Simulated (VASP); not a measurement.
# CdS (Hawleyite) (F-43m) in VASP: single point with PBEsol

Aim: the single point of CdS (Hawleyite) with PBEsol.

Everything below comes from runs of VASP 6.6.1. Logs are shortened: lines on timing, memory, paths and dates and some standing lists are left out, and cuts for length are marked.

### 1 The crystal as given

Symmetry: F-43m, No. 216, cubic system. The conventional cell has a = 5.833 Å, b = 5.833 Å, c = 5.833 Å, α = 90.00°, β = 90.00°, γ = 90.00°. Cd (site symmetry -43m) has 4 S at 2.53 Å as nearest neighbours. S (site symmetry -43m) is surrounded by 4 Cd at 2.53 Å.

### 2 Single point, PBEsol

Input file INCAR:

```
ALGO = Normal
EDIFF = 1E-7
ENCUT = 520
GGA = PS
ISIF = 2
ISMEAR = 0
LASPH = True
LCHARG = False
LREAL = False
LWAVE = False
NBANDS = 16
NELM = 100
PREC = Accurate
SIGMA = 0.01
```

Input file KPOINTS:

```
k-points
0
Gamma
  7 7 7
```

Input file POSCAR:

```
CdS
1.0
    0.0000000000      2.9165000000      2.9165000000
    2.9165000000      0.0000000000      2.9165000000
    2.9165000000      2.9165000000      0.0000000000
Cd S
1 1
Direct
    0.0000000000      0.0000000000      0.0000000000
    0.2500000000      0.2500000000      0.2500000000
```

Potentials or basis: VASP PAW PBE potentials, release 64 (Cd, S).

Launch:

```sh
$ cat potpaw_PBE.64/Cd/POTCAR potpaw_PBE.64/S/POTCAR > POTCAR
$ mpirun -np 1 vasp_std > vasp.out
```

OUTCAR:

```text
EDIFF = 1E-7
   ENCUT = 520
   GGA = PS
   ISIF = 2
   ISMEAR = 0
   LASPH = True
   LREAL = False
   NELM = 100
   PREC = Accurate

 ion  position               nearest neighbor table
   1  0.000  0.000  0.000-   2 2.53   2 2.53   2 2.53   2 2.53
   2  0.250  0.250  0.250-   1 2.53   1 2.53   1 2.53   1 2.53

  LATTYP: Found a face centered cubic cell.
 ALAT       =     5.8330000000

  Lattice vectors:

 A1 = (   0.0000000000,   2.9165000000,   2.9165000000)
 A2 = (   2.9165000000,   0.0000000000,   2.9165000000)
 A3 = (   2.9165000000,   2.9165000000,   0.0000000000)

Analysis of symmetry for initial positions (statically):
=====================================================================
 Subroutine PRICEL returns:
 Original cell was already a primitive cell.

 Routine SETGRP: Setting up the symmetry group for a
 face centered cubic supercell.

 Subroutine GETGRP returns: Found 24 space group operations
 (whereof 24 operations were pure point group operations)
 out of a pool of 48 trial point group operations.

The static configuration has the point symmetry T_d .

Analysis of symmetry for dynamics (positions and initial velocities):
=====================================================================
 Subroutine PRICEL returns:
 Original cell was already a primitive cell.

 Routine SETGRP: Setting up the symmetry group for a
 face centered cubic supercell.

 Subroutine GETGRP returns: Found 24 space group operations
 (whereof 24 operations were pure point group operations)
 out of a pool of 48 trial point group operations.

The dynamic configuration has the point symmetry T_d .

 Subroutine INISYM returns: Found 24 space group operations
 (whereof 24 operations are pure point group operations),
 and found     1 'primitive' translations

----------------------------------------------------------------------------------------

                                     Primitive cell

  volume of cell :      49.6153

  direct lattice vectors                    reciprocal lattice vectors
     0.000000000  2.916500000  2.916500000    -0.171438368  0.171438368  0.171438368
     2.916500000  0.000000000  2.916500000     0.171438368 -0.171438368  0.171438368
     2.916500000  2.916500000  0.000000000     0.171438368  0.171438368 -0.171438368

  length of vectors
     4.124553855  4.124553855  4.124553855     0.296939964  0.296939964  0.296939964

  position of ions in fractional coordinates (direct lattice)
     0.000000000  0.000000000  0.000000000
     0.250000000  0.250000000  0.250000000

  ion indices of the primitive-cell ions
   primitive index   ion index
                 1           1
                 2           2

----------------------------------------------------------------------------------------

 KPOINTS: k-points

Automatic generation of k-mesh.
 Grid dimensions read from file:
 generate k-points for:    7    7    7

 Generating k-lattice:

  Cartesian coordinates                     Fractional coordinates (reciprocal lattice)
    -0.024491195  0.024491195  0.024491195     0.142857143  0.000000000  0.000000000
     0.024491195 -0.024491195  0.024491195     0.000000000  0.142857143  0.000000000
     0.024491195  0.024491195 -0.024491195     0.000000000  0.000000000  0.142857143

  Length of vectors
     0.042419995  0.042419995  0.042419995

  Shift w.r.t. Gamma in fractional coordinates (k-lattice)
     0.000000000  0.000000000  0.000000000

 Subroutine IBZKPT returns following result:
 ===========================================

 Found     20 irreducible k-points:

 Following reciprocal coordinates:
            Coordinates               Weight
  0.000000  0.000000  0.000000      1.000000
  0.142857  0.000000  0.000000      8.000000
  0.285714  0.000000  0.000000      8.000000
  0.428571  0.000000  0.000000      8.000000
  0.142857  0.142857  0.000000      6.000000
  0.285714  0.142857  0.000000     24.000000
[... 12 lines left out ...]
 -0.428571  0.428571  0.142857     24.000000
 -0.285714  0.428571  0.142857     24.000000
   k-points           NKPTS =     20   k-points in BZ     NKDIM =     20   number of bands    NBANDS=     16
   number of dos      NEDOS =    301   number of ions     NIONS =      2
   total plane-waves  NPLWV =  32768
   dimension x,y,z NGX =    32 NGY =   32 NGZ =   32
   dimension x,y,z NGXF=    64 NGYF=   64 NGZF=   64
   ions per type =               1   1
   NGX,Y,Z   is equivalent  to a cutoff of  12.90, 12.90, 12.90 a.u.
   NGXF,Y,Z  is equivalent  to a cutoff of  25.80, 25.80, 25.80 a.u.
 SYSTEM =  unknown system
   PREC   = accura    normal or accurate (medium, high low for compatibility)
   ISTART =      0    job   : 0-new  1-cont  2-samecut
   ICHARG =      2    charge: 1-file 2-atom 10-const
   ISPIN  =      1    spin polarized calculation?
   LNONCOLLINEAR =      F non collinear calculations
   LSORBIT =      F    spin-orbit coupling
   LASPH  =      T    aspherical Exc in radial PAW
   ENCUT  =  520.0 eV  38.22 Ry    6.18 a.u.   7.67  7.67  7.67*2*pi/ulx,y,z
   NELM   =    100;   NELMIN=  2; NELMDL= -5     # of ELM steps
   EDIFF  = 0.1E-06   stopping-criterion for ELM
   LREAL  =      F    real-space projection
   EDIFFG = 0.1E-05   stopping-criterion for IOM
   NSW    =      0    number of steps for IOM
   IBRION =     -1    ionic relax: 0-MD 1-quasi-New 2-CG
   NFREE  =      0    steps in history (QN), initial steepest desc. (CG)
   ISIF   =      2    stress and relaxation
   ISYM   =      2    0-nonsym 1-usesym 2-fastsym
   POTIM  = 0.5000    time-step for ionic-motion
   TEBEG  =    0.0;   TEEND  =   0.0 temperature during run
   PSTRESS=    0.0 pullay stress
   NELECT =      18.0000    total number of electrons
   NUPDOWN=      -1.0000    fix difference up-down
   EMIN   =  10.00;   EMAX   =-10.00  energy-range for DOS
   EFERMI =   0.00;   METHOD = LEGACY
   ISMEAR =     0;   SIGMA  =   0.01  broadening in eV -4-tet -1-fermi 0-gaus
   EFERMI_NEDOS =   21; number of points for ismear=-14 and -15
   IALGO  =     38    algorithm
   IMIX   =      4    mixing-type and parameters
     AMIX     =   0.40;   BMIX     =  1.00
     AMIX_MAG =   1.60;   BMIX_MAG =  1.00
  volume/ion in A,a.u.               =      24.81       167.41
  Fermi-wavevector in a.u.,A,eV,Ry     =   1.167599  2.206442 18.548649  1.363287
  Thomas-Fermi vector in A             =   2.304097
   LORBIT       =      0    0 simple, 1 ext, 2 COOP (PROOUT), +10 PAW based schemes
   GGA     = PS    functional components
   LHFCALC =     F    Hartree Fock is set to
   AEXX    =    0.0000 exact exchange contribution
   IVDW    =     0    specifies the selected vdW correction
   LEPSILON=     F    determine dielectric tensor
   LRPA    =     F    only Hartree local field effects (RPA)
 non-spin polarized calculation
 Gauss-broadening in eV      SIGMA  =   0.01
  energy-cutoff  :      520.00
  volume of cell :       49.62
 maximum number of plane-waves:      1363
   NGX = 15   NGY = 15   NGZ = 15

 number of electron      18.0000004 magnetization

 Free energy of the ion-electron system (eV)
  ---------------------------------------------------
  ext. energy  EPLUGINS =         0.00000000
  ---------------------------------------------------
  free energy    TOTEN  =        -6.81289154 eV

  energy without entropy =       -6.81289154  energy(sigma->0) =       -6.81289154

 E-fermi :   1.2829     XC(G=0):  -9.3779

 val. band max:        1.2125014755   @ k =   0.0000   0.0000   0.0000
 cond. band min:       2.2204245372   @ k =   0.0000   0.0000   0.0000
 fundamental gap:      1.0079230617
 Fermi energy:         1.2829179313

 k-point     1 :       0.0000    0.0000    0.0000
  band No.  band energies     occupation
      1     -11.1720      2.00000
      2      -6.5170      2.00000
      3      -6.5170      2.00000
      4      -6.5170      2.00000
      5      -6.0288      2.00000
      6      -6.0288      2.00000
[... 8 lines left out ...]
     15      12.6582      0.00000
     16      12.6582      0.00000

 k-point     2 :       0.1429    0.0000    0.0000
  band No.  band energies     occupation
      1     -11.0899      2.00000
      2      -6.4879      2.00000
      3      -6.4879      2.00000
      4      -6.4472      2.00000
      5      -6.0300      2.00000
      6      -6.0300      2.00000
[... 8 lines left out ...]
     15      11.9277      0.00000
     16      12.9640      0.00000

 k-point     3 :       0.2857    0.0000    0.0000
  band No.  band energies     occupation
      1     -10.9040      2.00000
      2      -6.4314      2.00000
      3      -6.4314      2.00000
      4      -6.1861      2.00000
      5      -6.0202      2.00000
      6      -6.0202      2.00000
[... 8 lines left out ...]
     15      11.9163      0.00000
     16      12.1587      0.00000

 k-point     4 :       0.4286    0.0000    0.0000
  band No.  band energies     occupation
      1     -10.7551      2.00000
      2      -6.3988      2.00000
      3      -6.3988      2.00000
      4      -5.9958      2.00000
      5      -5.9958      2.00000
      6      -5.7524      2.00000
[... 8 lines left out ...]
     15      13.2225      0.00000
     16      13.2225      0.00000
[... 248 lines left out ...]
 k-point    18 :      -0.4286    0.2857    0.1429
  band No.  band energies     occupation
      1     -10.6674      2.00000
      2      -6.3398      2.00000
      3      -6.3032      2.00000
      4      -6.0818      2.00000
      5      -5.9991      2.00000
      6      -5.5796      2.00000
[... 8 lines left out ...]
     15      13.4208      0.00000
     16      14.5795      0.00000

 k-point    19 :      -0.4286    0.4286    0.1429
  band No.  band energies     occupation
      1     -10.6212      2.00000
      2      -6.2928      2.00000
      3      -6.2489      2.00000
      4      -6.1329      2.00000
      5      -5.9739      2.00000
      6      -5.5387      2.00000
[... 8 lines left out ...]
     15      14.1565      0.00000
     16      14.4910      0.00000

 k-point    20 :      -0.2857    0.4286    0.1429
  band No.  band energies     occupation
      1     -10.6102      2.00000
      2      -6.3051      2.00000
      3      -6.2537      2.00000
      4      -6.0815      2.00000
      5      -6.0115      2.00000
      6      -5.4199      2.00000
[... 8 lines left out ...]
     15      13.4432      0.00000
     16      15.1584      0.00000

------------------------ aborting loop because EDIFF is reached ----------------------------------------

  FORCE on cell =-STRESS in cart. coord.  units (eV):
  Direction    XX          YY          ZZ          XY          YZ          ZX
  --------------------------------------------------------------------------------------
  -------------------------------------------------------------------------------------
  Total        0.0383238      0.0383238      0.0383238      0.0000000      0.0000000      0.0000000
  in kB        1.2375505      1.2375505      1.2375505      0.0000000      0.0000000      0.0000000
  external PRESSURE =       1.2375505 kB  Pullay stress =       0.0000000 kB

 VOLUME and BASIS-vectors are now :
 -----------------------------------------------------------------------------
  energy-cutoff  :      520.00
  volume of cell :       49.62
      direct lattice vectors                 reciprocal lattice vectors
     0.000000000  2.916500000  2.916500000    -0.171438368  0.171438368  0.171438368
     2.916500000  0.000000000  2.916500000     0.171438368 -0.171438368  0.171438368
     2.916500000  2.916500000  0.000000000     0.171438368  0.171438368 -0.171438368

 POSITION                                       TOTAL-FORCE (eV/Angst)
 -----------------------------------------------------------------------------------
      0.00000      0.00000      0.00000        -0.000000     -0.000000     -0.000000
      1.45825      1.45825      1.45825         0.000000      0.000000      0.000000
 -----------------------------------------------------------------------------------
    total drift:                               -0.000000     -0.000000     -0.000000

  FREE ENERGIE OF THE ION-ELECTRON SYSTEM (eV)
  ---------------------------------------------------
  free  energy   TOTEN  =        -6.8128915398 eV

  energy  without entropy=       -6.8128915398  energy(sigma->0) =       -6.81289154
```

Wall time 8.4 s (1 thread of Intel Xeon 6975P-C (Granite Rapids), shared host); peak memory 0.18 GiB.

Results:

* Free energy: -6.8129 eV
* Pressure: 0.1 GPa
* Band gap on the k mesh: 1.01 eV, direct

Caveat: the PAW data sets were made with another functional, which shifts forces and pressure a little.
